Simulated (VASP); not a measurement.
# GaIr (Pm-3m) in VASP: relaxation of cell and atoms with LDA

Aim: the relaxation of cell and atoms of GaIr with LDA.

All numbers are computed with VASP 6.6.1; they aren't measurements. Logs are shortened: lines on timing, memory, paths and dates and some standing lists are left out, and cuts for length are marked.

## 1. The cell of the first run

It takes space group Pm-3m (No. 221, cubic). Conventional cell: a = 3.004 Å, b = 3.004 Å, c = 3.004 Å, α = 90.00°, β = 90.00°, γ = 90.00°. Ga (site symmetry m-3m) has 8 Ir at 2.60 Å and 6 Ga at 3.00 Å within 3.4 Å. Within 3.4 Å of Ir (site symmetry m-3m) lie 8 Ga at 2.60 Å and 6 Ir at 3.00 Å.

## 2. Relaxation of cell and atoms, LDA

INCAR

```
SYSTEM = GaIr
PREC     = Accurate       ! precision mode
ENCUT    = 500            ! plane-wave cutoff, eV
EDIFF    = 1E-7           ! SCF threshold, eV
ISMEAR   = -1             ! smearing method
SIGMA    = 0.1            ! smearing width, eV
LREAL    = .False.        ! projectors in reciprocal space
LASPH    = .True.         ! aspherical terms in the spheres
NELM     = 120            ! most SCF steps
ALGO     = Normal         ! electronic algorithm
ISIF     = 3              ! what is computed and relaxed
LWAVE    = .False.        ! write WAVECAR
LCHARG   = .False.        ! write CHGCAR
IBRION   = 2              ! ionic algorithm
NSW      = 80             ! ionic steps
EDIFFG   = -0.01          ! ionic threshold
GGA_COMPAT= .False.      
NELMIN   = 4
```

KPOINTS

```
Automatic mesh
0
Gamma
  11 11 11
  0 0 0
```

POSCAR

```
GaIr
1.0
    3.0040000000      0.0000000000      0.0000000000
    0.0000000000      3.0040000000      0.0000000000
    0.0000000000      0.0000000000      3.0040000000
Ga Ir
1 1
Direct
    0.0000000000      0.0000000000      0.0000000000
    0.5000000000      0.5000000000      0.5000000000
```

Potentials or basis: VASP PAW LDA potentials, release 64 (Ga_d, Ir).

The run is started by

```sh
> cat potpaw_LDA.64/Ga_d/POTCAR potpaw_LDA.64/Ir/POTCAR > POTCAR
> mpirun -np 1 vasp_std > vasp.out
```

OUTCAR:

```text
SYSTEM = GaIr
   PREC = Accurate
   ENCUT = 500
   EDIFF = 1E-7
   ISMEAR = -1
   LREAL = .False.
   LASPH = .True.
   NELM = 120
   ISIF = 3
   IBRION = 2
   NSW = 80
   EDIFFG = -0.01
   NELMIN = 4

 ion  position               nearest neighbor table
   1  0.000  0.000  0.000-   2 2.60   2 2.60   2 2.60   2 2.60   2 2.60   2 2.60   2 2.60   2 2.60

   2  0.500  0.500  0.500-   1 2.60   1 2.60   1 2.60   1 2.60   1 2.60   1 2.60   1 2.60   1 2.60

  LATTYP: Found a simple cubic cell.
 ALAT       =     3.0040000000

  Lattice vectors:

 A1 = (   3.0040000000,   0.0000000000,   0.0000000000)
 A2 = (   0.0000000000,   3.0040000000,   0.0000000000)
 A3 = (   0.0000000000,   0.0000000000,   3.0040000000)

Analysis of symmetry for initial positions (statically):
=====================================================================
 Subroutine PRICEL returns:
 Original cell was already a primitive cell.

 Routine SETGRP: Setting up the symmetry group for a
 simple cubic supercell.

 Subroutine GETGRP returns: Found 48 space group operations
 (whereof 48 operations were pure point group operations)
 out of a pool of 48 trial point group operations.

The static configuration has the point symmetry O_h .

Analysis of symmetry for dynamics (positions and initial velocities):
=====================================================================
 Subroutine PRICEL returns:
 Original cell was already a primitive cell.

 Routine SETGRP: Setting up the symmetry group for a
 simple cubic supercell.

 Subroutine GETGRP returns: Found 48 space group operations
 (whereof 48 operations were pure point group operations)
 out of a pool of 48 trial point group operations.

The dynamic configuration has the point symmetry O_h .

 Subroutine INISYM returns: Found 48 space group operations
 (whereof 48 operations are pure point group operations),
 and found     1 'primitive' translations

----------------------------------------------------------------------------------------

                                     Primitive cell

  volume of cell :      27.1081

  direct lattice vectors                    reciprocal lattice vectors
     3.004000000  0.000000000  0.000000000     0.332889481  0.000000000  0.000000000
     0.000000000  3.004000000  0.000000000     0.000000000  0.332889481  0.000000000
     0.000000000  0.000000000  3.004000000     0.000000000  0.000000000  0.332889481

  length of vectors
     3.004000000  3.004000000  3.004000000     0.332889481  0.332889481  0.332889481

  position of ions in fractional coordinates (direct lattice)
     0.000000000  0.000000000  0.000000000
     0.500000000  0.500000000  0.500000000

  ion indices of the primitive-cell ions
   primitive index   ion index
                 1           1
                 2           2

----------------------------------------------------------------------------------------

 KPOINTS: Automatic mesh

Automatic generation of k-mesh.
 Grid dimensions read from file:
 generate k-points for:   11   11   11

 Generating k-lattice:

  Cartesian coordinates                     Fractional coordinates (reciprocal lattice)
     0.030262680  0.000000000  0.000000000     0.090909091  0.000000000  0.000000000
     0.000000000  0.030262680  0.000000000     0.000000000  0.090909091  0.000000000
     0.000000000  0.000000000  0.030262680     0.000000000  0.000000000  0.090909091

  Length of vectors
     0.030262680  0.030262680  0.030262680

  Shift w.r.t. Gamma in fractional coordinates (k-lattice)
     0.000000000  0.000000000  0.000000000

 Subroutine IBZKPT returns following result:
 ===========================================

 Found     56 irreducible k-points:

 Following reciprocal coordinates:
            Coordinates               Weight
  0.000000  0.000000  0.000000      1.000000
  0.090909  0.000000  0.000000      6.000000
  0.181818  0.000000  0.000000      6.000000
  0.272727  0.000000  0.000000      6.000000
  0.363636  0.000000  0.000000      6.000000
  0.454545  0.000000  0.000000      6.000000
[... 16 lines left out ...]
  0.181818  0.090909  0.090909     24.000000
  0.272727  0.090909  0.090909     24.000000
 [... further k-points ...]
   k-points           NKPTS =     56   k-points in BZ     NKDIM =     56   number of bands    NBANDS=     15
   number of dos      NEDOS =    301   number of ions     NIONS =      2
   total plane-waves  NPLWV =  13824
   dimension x,y,z NGX =    24 NGY =   24 NGZ =   24
   dimension x,y,z NGXF=    48 NGYF=   48 NGZF=   48
   ions per type =               1   1
   NGX,Y,Z   is equivalent  to a cutoff of  13.28, 13.28, 13.28 a.u.
   NGXF,Y,Z  is equivalent  to a cutoff of  26.56, 26.56, 26.56 a.u.
 SYSTEM =  GaIr
   PREC   = accura    normal or accurate (medium, high low for compatibility)
   ISTART =      0    job   : 0-new  1-cont  2-samecut
   ICHARG =      2    charge: 1-file 2-atom 10-const
   ISPIN  =      1    spin polarized calculation?
   LNONCOLLINEAR =      F non collinear calculations
   LSORBIT =      F    spin-orbit coupling
   LASPH  =      T    aspherical Exc in radial PAW
   ENCUT  =  500.0 eV  36.75 Ry    6.06 a.u.   5.48  5.48  5.48*2*pi/ulx,y,z
   NELM   =    120;   NELMIN=  4; NELMDL= -5     # of ELM steps
   EDIFF  = 0.1E-06   stopping-criterion for ELM
   LREAL  =      F    real-space projection
   EDIFFG = -.1E-01   stopping-criterion for IOM
   NSW    =     80    number of steps for IOM
   IBRION =      2    ionic relax: 0-MD 1-quasi-New 2-CG
   NFREE  =      1    steps in history (QN), initial steepest desc. (CG)
   ISIF   =      3    stress and relaxation
   ISYM   =      2    0-nonsym 1-usesym 2-fastsym
   POTIM  = 0.5000    time-step for ionic-motion
   TEBEG  =    0.0;   TEEND  =   0.0 temperature during run
   PSTRESS=    0.0 pullay stress
   NELECT =      22.0000    total number of electrons
   NUPDOWN=      -1.0000    fix difference up-down
   EMIN   =  10.00;   EMAX   =-10.00  energy-range for DOS
   EFERMI =   0.00;   METHOD = LEGACY
   ISMEAR =    -1;   SIGMA  =   0.10  broadening in eV -4-tet -1-fermi 0-gaus
   EFERMI_NEDOS =   21; number of points for ismear=-14 and -15
   IALGO  =     38    algorithm
   IMIX   =      4    mixing-type and parameters
     AMIX     =   0.40;   BMIX     =  1.00
     AMIX_MAG =   1.60;   BMIX_MAG =  1.00
  volume/ion in A,a.u.               =      13.55        91.47
  Fermi-wavevector in a.u.,A,eV,Ry     =   1.527035  2.885679 31.726574  2.331837
  Thomas-Fermi vector in A             =   2.634987
   LORBIT       =      0    0 simple, 1 ext, 2 COOP (PROOUT), +10 PAW based schemes
   GGA     = CA    functional components
   LHFCALC =     F    Hartree Fock is set to
   AEXX    =    0.0000 exact exchange contribution
   IVDW    =     0    specifies the selected vdW correction
   LEPSILON=     F    determine dielectric tensor
   LRPA    =     F    only Hartree local field effects (RPA)
 conjugate gradient relaxation of ions
 non-spin polarized calculation
  energy-cutoff  :      500.00
  volume of cell :       27.11
 maximum number of plane-waves:       715
 NGX is ok and might be reduce to    24
   NGX = 11   NGY = 11   NGZ = 11

 number of electron      22.0000007 magnetization

 Free energy of the ion-electron system (eV)
  ---------------------------------------------------
  ext. energy  EPLUGINS =         0.00000000
  ---------------------------------------------------
  free energy    TOTEN  =       -14.78408217 eV

  energy without entropy =      -14.76253762  energy(sigma->0) =      -14.77330989

 E-fermi :  10.0024     XC(G=0): -13.7825

 val. band max:        9.9939697195   @ k =   0.4545   0.4545   0.0909
 cond. band min:      10.0909362335   @ k =   0.4545   0.3636   0.3636
 fundamental gap:      0.0969665140
 Fermi energy:        10.0023815694

 k-point     1 :       0.0000    0.0000    0.0000
  band No.  band energies     occupation
      1      -5.7297      2.00000
      2      -5.7297      2.00000
      3      -5.4662      2.00000
      4      -5.4662      2.00000
      5      -5.4662      2.00000
      6      -3.0277      2.00000
      7       4.7505      2.00000
      8       4.7505      2.00000
      9       8.5492      2.00000
     10       8.5492      2.00000
     11       8.5492      2.00000
     12      13.8181      0.00000
     13      13.8181      0.00000
     14      13.8181      0.00000
     15      19.3803      0.00000

 k-point     2 :       0.0909    0.0000    0.0000
  band No.  band energies     occupation
      1      -5.7241      2.00000
      2      -5.7096      2.00000
      3      -5.4703      2.00000
      4      -5.4703      2.00000
      5      -5.4636      2.00000
      6      -2.8606      2.00000
      7       4.7746      2.00000
      8       4.7942      2.00000
      9       8.2787      2.00000
     10       8.2787      2.00000
     11       8.5529      2.00000
     12      12.9451      0.00000
     13      14.2523      0.00000
     14      14.2523      0.00000
     15      20.0203      0.00000

 k-point     3 :       0.1818    0.0000    0.0000
  band No.  band energies     occupation
      1      -5.7092      2.00000
      2      -5.6562      2.00000
      3      -5.4811      2.00000
      4      -5.4811      2.00000
      5      -5.4567      2.00000
      6      -2.3672      2.00000
      7       4.8175      2.00000
      8       4.8413      2.00000
      9       7.6833      2.00000
     10       7.6833      2.00000
     11       8.5627      2.00000
     12      11.4172      0.00000
     13      15.3430      0.00000
     14      15.3430      0.00000
     15      20.6923      0.00000
[... 343 lines left out ...]
 k-point    23 :       0.1818    0.0909    0.0909
  band No.  band energies     occupation
      1      -5.6792      2.00000
      2      -5.6387      2.00000
      3      -5.4953      2.00000
      4      -5.4902      2.00000
      5      -5.4652      2.00000
      6      -2.0421      2.00000
      7       4.9348      2.00000
      8       4.9491      2.00000
      9       7.2480      2.00000
     10       7.5291      2.00000
     11       8.1916      2.00000
     12      12.1661      0.00000
     13      14.4745      0.00000
     14      14.9163      0.00000
     15      21.9530      0.00000

 k-point    24 :       0.2727    0.0909    0.0909
  band No.  band energies     occupation
      1      -5.6625      2.00000
      2      -5.5704      2.00000
      3      -5.5186      2.00000
      4      -5.5049      2.00000
      5      -5.4616      2.00000
      6      -1.2627      2.00000
      7       4.5946      2.00000
      8       5.0642      2.00000
      9       6.8794      2.00000
     10       6.9009      2.00000
     11       8.2520      2.00000
     12      10.9155      0.00022
     13      15.5323      0.00000
     14      16.2249      0.00000
     15      21.0440      0.00000

 [... further k-points ...]

------------------------ aborting loop because EDIFF is reached ----------------------------------------

  FORCE on cell =-STRESS in cart. coord.  units (eV):
  Direction    XX          YY          ZZ          XY          YZ          ZX
  --------------------------------------------------------------------------------------
  -------------------------------------------------------------------------------------
  Total       -0.0014456     -0.0014456     -0.0014456      0.0000000      0.0000000     -0.0000000
  in kB       -0.0854382     -0.0854382     -0.0854382      0.0000000      0.0000000     -0.0000000
  external PRESSURE =      -0.0854382 kB  Pullay stress =       0.0000000 kB

 VOLUME and BASIS-vectors are now :
 -----------------------------------------------------------------------------
  energy-cutoff  :      500.00
  volume of cell :       27.11
      direct lattice vectors                 reciprocal lattice vectors
     3.004000000  0.000000000  0.000000000     0.332889481  0.000000000  0.000000000
     0.000000000  3.004000000  0.000000000     0.000000000  0.332889481  0.000000000
     0.000000000  0.000000000  3.004000000     0.000000000  0.000000000  0.332889481

 POSITION                                       TOTAL-FORCE (eV/Angst)
 -----------------------------------------------------------------------------------
      0.00000      0.00000      0.00000         0.000000      0.000000      0.000000
      1.50200      1.50200      1.50200         0.000000      0.000000      0.000000
 -----------------------------------------------------------------------------------
    total drift:                                0.000000      0.000000     -0.000000

  FREE ENERGIE OF THE ION-ELECTRON SYSTEM (eV)
  ---------------------------------------------------
  free  energy   TOTEN  =       -14.7840821675 eV

  energy  without entropy=      -14.7625376205  energy(sigma->0) =      -14.77330989

 reached required accuracy - stopping structural energy minimisation
```

Wall time 11 s (1 thread of Intel Xeon 8481C, shared host); peak memory 0.15 GiB.

Results:

```yaml
Free_energy: -14.7841 eV
Pressure_after_relaxing: 0.0 GPa
Band_gap_on_the_k_mesh: zero (bands 11 and 12 overlap by 0.40 eV)
```

Final structure:
```
Ga Ir
1.0
     3.00400    0.00000    0.00000
     0.00000    3.00400    0.00000
     0.00000    0.00000    3.00400
Ga Ir
1 1
Direct
  0.00000 0.00000 0.00000
  0.50000 0.50000 0.50000
```

Levels at points of the mesh, in eV from the Fermi level:
```
           k point  band 7  band 8  band 9  band 10  band 11  band 12  band 13  band 14  band 15
(0.00, 0.00, 0.00)   -5.25   -5.25   -1.45    -1.45    -1.45     3.82     3.82     3.82     9.38
```

Caveat: the relaxation stopped at its first step, so nothing moved; spin-orbit coupling is left out, which moves the levels of the heavy elements.

The gap in the log of VASP goes by the Fermi energy; the results here count the filled bands.